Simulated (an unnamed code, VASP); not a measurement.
# TaAs in two plane-wave programs, part 2 of 2

Aim: how closely do two programs agree when they are given the same cell, functional and k mesh? Of the first pair: The cell is a member of a volume series, scaled by 0.94 from a relaxed one, so a pressure remains. Valence electrons are named where the data sets of a main pair hold unlike numbers.

VASP 6.6.1 and the unnamed code.

So far. Step 3 (unnamed code: single point, BLYP with D4, volume scaled by …): The run ends at a pressure of 10.75 GPa, with forces up to 0.025 eV/Å.

## (6) VASP: single point, BLYP with D4, volume scaled by 1.04

Level of this step: BLYP with D4; plane waves and PAW (Ta_pv, As) (VASP).

A single point takes one fixed geometry, so differences don't come from the geometry; what else differs is listed under the comparison. The cell compared in this pair holds 73.93 Å³, against 66.82 Å³ for the pair before.

The input, INCAR:

```
SYSTEM = TaAs
PREC = Accurate
ENCUT = 400
EDIFF = 1E-06
NELM = 100
ISMEAR = 0
SIGMA = 0.05
LREAL = .FALSE.
ALGO = Normal
GGA = B5
ALDAX = 1
AGGAX = 1
AGGAC = 1
ALDAC = 0
IVDW = 13
VDW_S6 = 1
VDW_S8 = 2.34076671
VDW_A1 = 0.44488865
VDW_A2 = 4.0933009
LORBIT = 11
LWAVE = .FALSE.
LCHARG = .FALSE.
KPAR = 2
ISIF = 2
```

The input, POSCAR:

```
TaAs
1.0
   -1.7577088436      1.7577088436      5.9825760098
    1.7577088436     -1.7577088436      5.9825760098
    1.7577088436      1.7577088436     -5.9825760098
Ta As
2 2
Direct
    0.5000429117      0.5000429117      0.0000000000
    0.2500429117      0.7500429117      0.5000000000
    0.0825565083      0.0825565083      0.0000000000
    0.8325565083      0.3325565083      0.5000000000
```

The input, KPOINTS:

```
Automatic mesh
0
Gamma
9 9 9
0 0 0
```

Potentials, in the order of the species: Ta_pv and As (PBE family, release 64).

The run is started by

```bash
> mpirun -np 2 vasp_std
```

Numbers of over 12 decimals in the logs are rounded to 6 here.

The program printed:

```text
[banner, memory and clock lines left out]
running    2 mpi-ranks, on    1 nodes
[...]
[... a notice as in an earlier step ...]

 LDA part: xc-table for (Slater(with rela. corr.)+VWN5), standard interpolation
 POSCAR, INCAR and KPOINTS ok, starting setup
[...]
entering main loop
       N       E                     dE             d eps       ncg     rms          rms(c)
DAV:   1     0.212183418743E+03    0.21218E+03   -0.14651E+04  3040   0.125E+03
DAV:   2    -0.221513435632E+02   -0.23433E+03   -0.22687E+03  3552   0.346E+02
DAV:   3    -0.321356386631E+02   -0.99843E+01   -0.96576E+01  3868   0.621E+01
DAV:   4    -0.323323357064E+02   -0.19670E+00   -0.19362E+00  3856   0.767E+00
[...]
DAV:  11    -0.302603982123E+02    0.16861E-05   -0.30333E-05  3672   0.410E-02    0.981E-03
DAV:  12    -0.302603950853E+02    0.31270E-05   -0.17686E-05  3900   0.316E-02    0.275E-03
DAV:  13    -0.302603951033E+02   -0.17965E-07   -0.44566E-07  2372   0.502E-03
   1 F= -.33278630E+02 E0= -.33278062E+02  d E =-.113643E-02
```

Parts of OUTCAR (step 6):

```text
  Edisp (eV):   -3.01823

  Total      -2.94617    -2.94617    -2.59563     0.00000     0.00000     0.00000
  in kB     -63.84495   -63.84495   -56.24849     0.00000     0.00000     0.00000
  external pressure =      -61.31 kB  Pullay stress =        0.00 kB

 POSITION                                       TOTAL-FORCE (eV/Angst)
 -----------------------------------------------------------------------------------
      0.00000      0.00000      5.98309        -0.000000     -0.000000     -0.015028
      1.75771     -0.00000      2.99180         0.000000      0.000000     -0.015028
      0.00000      0.00000      0.98780         0.000000      0.000000      0.015028
     -0.00000      1.75771      3.97909        -0.000000     -0.000000      0.015028
 -----------------------------------------------------------------------------------
    total drift:                               -0.000000     -0.000000      0.000505

  FREE ENERGIE OF THE ION-ELECTRON SYSTEM (eV)
  ---------------------------------------------------
  free  energy   TOTEN  =       -33.2786298408 eV

  energy  without entropy=      -33.2774934130  energy(sigma->0) =      -33.27806163

[... 1 part as in an earlier step ...]

[... 2 further parts left out ...]
[key lines of the parts left out:]
E-fermi :   6.8832
```

The gap is read on the k-mesh alone, so it is an upper bound where the band edges lie off the mesh. The gap is under twice the smearing width, so the edge states are partly filled and the run can't tell a small gap from a semimetal.

## (7) the unnamed code: single point, BLYP with D4, volume scaled by 1.04

The same cell, functional (in two slightly different forms), mesh and smearing now go to the unnamed code, which takes its cutoff from its data sets.

The cell is a member of a volume series, scaled by 1.04 from a relaxed one, so a pressure remains.

The input, input.yaml:

```yaml
crystal:
  lattice:
    - [-1.7577088436, 1.7577088436, 5.9825760098]
    - [1.7577088436, -1.7577088436, 5.9825760098]
    - [1.7577088436, 1.7577088436, -5.9825760098]
  atoms:
    - { symbol: Ta, position: [0.5000429117, 0.5000429117, 0.0] }
    - { symbol: Ta, position: [0.2500429117, 0.7500429117, 0.5] }
    - { symbol: As, position: [0.0825565083, 0.0825565083, 0.0] }
    - { symbol: As, position: [0.8325565083, 0.3325565083, 0.5] }
hamiltonian:
  xc: blyp
  pseudopotentials: { kind: paw }
  dispersion: d4
kpoints:
  mp_grid: { grid: [9, 9, 9] }
scf:
  occupations: { method: gaussian, width: 0.05 }
  n_extra_bands: 5
output:
  forces: true
  stress: true
  eigenvalues: true
  write_density: true
  write_potential: true
  elf: true
  volumetric_format: npy
```

The run is started by

```bash
> dft run input.yaml --threads 2 --pin off --max-ram 4608MiB --backend cpu --events-out ev --progress --plain --runs-dir out
```

The program printed:

```text
[...]
Crystal: 4 atoms, lattice volume = 73.934 Å³
Basis set: ecut = 420 eV, 1427 PW (Γ), FFT grids on a1−a2, a2, a1+a3, exchange–correlation on 72×90×48 points (8 copies of the dense FFT grid, shifted against one another)
Bands: 33, of which v1, the nominal top of the filled ones, is band 28 counted from 1 (27 counted from 0)
Symmetry: 8 space group operations
[...]
k-point 0: bands = [... 24 lower, 14.2869, 14.5924, 14.7546, 14.7546, 17.1492, 17.7360, 18.4942, 19.1321, ... 1 higher]
  k-point 1: bands = [... 24 lower, 13.7175, 14.4125, 15.1163, 15.2742, 16.7532, 17.1714, 18.6625, 18.7066, ... 1 higher]
  k-point 2: bands = [... 24 lower, 13.0871, 14.5116, 15.5021, 15.7382, 16.4402, 17.0364, 18.0810, 19.1117, ... 1 higher]
  k-point 74: bands = [... 24 lower, 13.6368, 14.2707, 14.9393, 15.6849, 17.0576, 17.9915, 18.0189, 18.4558, ... 1 higher]
[key lines of the parts left out:]
SCF converged after 7 iterations
Free energy (F): -29650.345999 eV
Fermi energy:    16.342435 eV
P = ⅓ Tr σ = -7.1013 GPa (-71.013 kbar)
```

The job ended after 23 s (2 threads of Arm Neoverse N1, shared host; peak memory 0.42 GiB).

The run ends at a pressure of -7.10 GPa, with forces up to 0.019 eV/Å.

## (8) Differences

What differs besides the data sets and the points named for the pairs above, as far as they apply: the data sets hold 56 valence electrons in the unnamed code (on its default PAW (the set named soft_2) files) and 32 in VASP. Total energies have different zeros and are not compared.

Compared:

| quantity | unnamed code | VASP | difference |
| --- | --- | --- | --- |
| pressure (GPa) | -7.10 | -6.13 | -0.97 |

The largest component of a force difference here is 4 meV/Å.

## (9) the unnamed code: single point, BLYP with D4, volume scaled by 1.06

With cell and atoms fixed, the geometry can't cause a difference; cores, projectors, grids and the points listed under the comparison can. The cell compared in this pair holds 75.36 Å³, against 73.93 Å³ for the pair before.

The cell is a member of a volume series, scaled by 1.06 from a relaxed one, so a pressure remains.

input.yaml, the sections that differ from step 7:

```yaml
crystal:
  lattice:
    - [-1.7689047431, 1.7689047431, 6.0206826168]
    - [1.7689047431, -1.7689047431, 6.0206826168]
    - [1.7689047431, 1.7689047431, -6.0206826168]
  atoms:
    - { symbol: Ta, position: [0.5000429117, 0.5000429117, 0.0] }
    - { symbol: Ta, position: [0.2500429117, 0.7500429117, 0.5] }
    - { symbol: As, position: [0.0825565083, 0.0825565083, 0.0] }
    - { symbol: As, position: [0.8325565083, 0.3325565083, 0.5] }
output:
  forces: true
  stress: true
  eigenvalues: true
# hamiltonian, kpoints, scf: as in step 7
```

The program printed:

```text
[...]
Crystal: 4 atoms, lattice volume = 75.355 Å³
Basis set: ecut = 420 eV, 1453 PW (Γ), FFT grids on a1+a3, a2+a3, a3, exchange–correlation on 48×48×90 points (8 copies of the dense FFT grid, shifted against one another)
Bands: 33, of which v1, the nominal top of the filled ones, is band 28 counted from 1 (27 counted from 0)
Symmetry: 8 space group operations
[...]
k-point 0: bands = [... 24 lower, 13.9847, 14.2788, 14.4141, 14.4141, 16.7683, 17.3375, 18.0809, 18.6995, ... 1 higher]
  k-point 1: bands = [... 24 lower, 13.3994, 14.0842, 14.7870, 14.9439, 16.3860, 16.7929, 18.2397, 18.2810, ... 1 higher]
  k-point 2: bands = [... 24 lower, 12.7703, 14.1803, 15.1700, 15.3984, 16.0852, 16.6591, 17.6764, 18.6680, ... 1 higher]
  k-point 74: bands = [... 24 lower, 13.3231, 13.9640, 14.5888, 15.3271, 16.6810, 17.5856, 17.6133, 18.0401, ... 1 higher]
[key lines of the parts left out:]
SCF converged after 7 iterations
Free energy (F): -29650.271537 eV
Fermi energy:    15.983450 eV
P = ⅓ Tr σ = -9.6328 GPa (-96.328 kbar)
```

It took 14 s on 2 threads; peak memory 0.4 GiB.

The run ends at a pressure of -9.63 GPa, with forces up to 0.025 eV/Å.

## (10) VASP: single point, BLYP with D4, volume scaled by 1.06

The same cell, functional (in two slightly different forms), mesh and smearing now go to VASP, with its own data sets.

INCAR is that of step 6.

The input, POSCAR:

```
TaAs
1.0
   -1.7689047431      1.7689047431      6.0206826168
    1.7689047431     -1.7689047431      6.0206826168
    1.7689047431      1.7689047431     -6.0206826168
Ta As
2 2
Direct
    0.5000429117      0.5000429117      0.0000000000
    0.2500429117      0.7500429117      0.5000000000
    0.0825565083      0.0825565083      0.0000000000
    0.8325565083      0.3325565083      0.5000000000
```

KPOINTS is that of step 6.

The run is started by

```bash
> mpirun -np 2 vasp_std
```

The program printed:

```text
[... set-up lines as in an earlier step ...]
 entering main loop
       N       E                     dE             d eps       ncg     rms          rms(c)
DAV:   1     0.214039105067E+03    0.21404E+03   -0.14697E+04  3056   0.125E+03
DAV:   2    -0.220234631239E+02   -0.23606E+03   -0.22874E+03  3596   0.347E+02
DAV:   3    -0.321776728474E+02   -0.10154E+02   -0.98692E+01  3908   0.621E+01
DAV:   4    -0.323903842657E+02   -0.21271E+00   -0.20949E+00  3916   0.786E+00
[...]
DAV:  11    -0.302522437554E+02    0.67392E-06   -0.42910E-05  4160   0.360E-02    0.100E-02
DAV:  12    -0.302522408978E+02    0.28576E-05   -0.26353E-05  4108   0.355E-02    0.429E-03
DAV:  13    -0.302522405719E+02    0.32596E-06   -0.26709E-06  3032   0.893E-03
   1 F= -.33212761E+02 E0= -.33212199E+02  d E =-.112314E-02
```

OUTCAR, selected parts (step 10):

```text
  Edisp (eV):   -2.96052

  Total      -4.28505    -4.28505    -3.76736     0.00000     0.00000     0.00000
  in kB     -91.10692   -91.10692   -80.10004     0.00000     0.00000     0.00000
  external pressure =      -87.44 kB  Pullay stress =        0.00 kB

 POSITION                                       TOTAL-FORCE (eV/Angst)
 -----------------------------------------------------------------------------------
      0.00000      0.00000      6.02120         0.000000     -0.000000     -0.021671
      1.76890      0.00000      3.01086        -0.000000      0.000000     -0.021671
      0.00000      0.00000      0.99409         0.000000      0.000000      0.021671
     -0.00000      1.76890      4.00443         0.000000      0.000000      0.021671
 -----------------------------------------------------------------------------------
    total drift:                                0.000000      0.000000      0.000847

  FREE ENERGIE OF THE ION-ELECTRON SYSTEM (eV)
  ---------------------------------------------------
  free  energy   TOTEN  =       -33.2127609319 eV

  energy  without entropy=      -33.2116377936  energy(sigma->0) =      -33.21219936

[... 1 part as in an earlier step ...]

[... 2 further parts left out ...]
[key lines of the parts left out:]
E-fermi :   6.7011
```

The run ends at a pressure of -8.74 GPa, with forces up to 0.022 eV/Å.

## (11) Comparison

What differs besides the data sets and the points named for the pairs above, as far as they apply: the data sets hold 56 valence electrons in the unnamed code (on its default PAW (the set named soft_2) files) and 32 in VASP. Total energies have different zeros and are not compared.

Compared:

| quantity | unnamed code | VASP | difference |
| --- | --- | --- | --- |
| pressure (GPa) | -9.63 | -8.74 | -0.89 |

The largest component of a force difference here is 4 meV/Å.

## (12) Summary of results

| Item | Value |
| --- | --- |
| difference in pressure (single point, BLYP with D4, volume scaled by 0.94) | -1.5 GPa |
| difference in pressure (single point, BLYP with D4, volume scaled by 1.04) | -0.97 GPa |
| difference in pressure (single point, BLYP with D4, volume scaled by 1.06) | -0.89 GPa |

What this shows: The difference in pressure is -1.5 GPa (single point, BLYP with D4, volume scaled by 0.94), beyond the 1 GPa picked in this series as the mark of a large difference. The data sets hold unlike numbers of valence electrons (56 in the unnamed code and 32 in VASP), so part of the differences may come from the potentials. Single point, BLYP with D4, volume scaled by 0.94, norm-conserving potentials (cutoff 1143 eV): r.m.s. force difference goes from 3.1 to 4.2 meV/Å; the difference in pressure goes from -1.5 to -2.1 GPa. How closely two codes agree says nothing of how well the functional describes the real material.

[Lines on the potential files, build, host, timing and source positions are cut from VASP's logs without a mark.]

[Logs are printed without paths, hosts, clocks, repeated set-up lines and the standing remarks that a program may print on its own settings, such as how far it seeks lower states.]

[Hosts, paths, dates, database ids (printed as entryN), source tags and the programs' standing remarks are cut or masked in the printed files.]

[VASP runs that did not converge can be left out without a line of their own.]
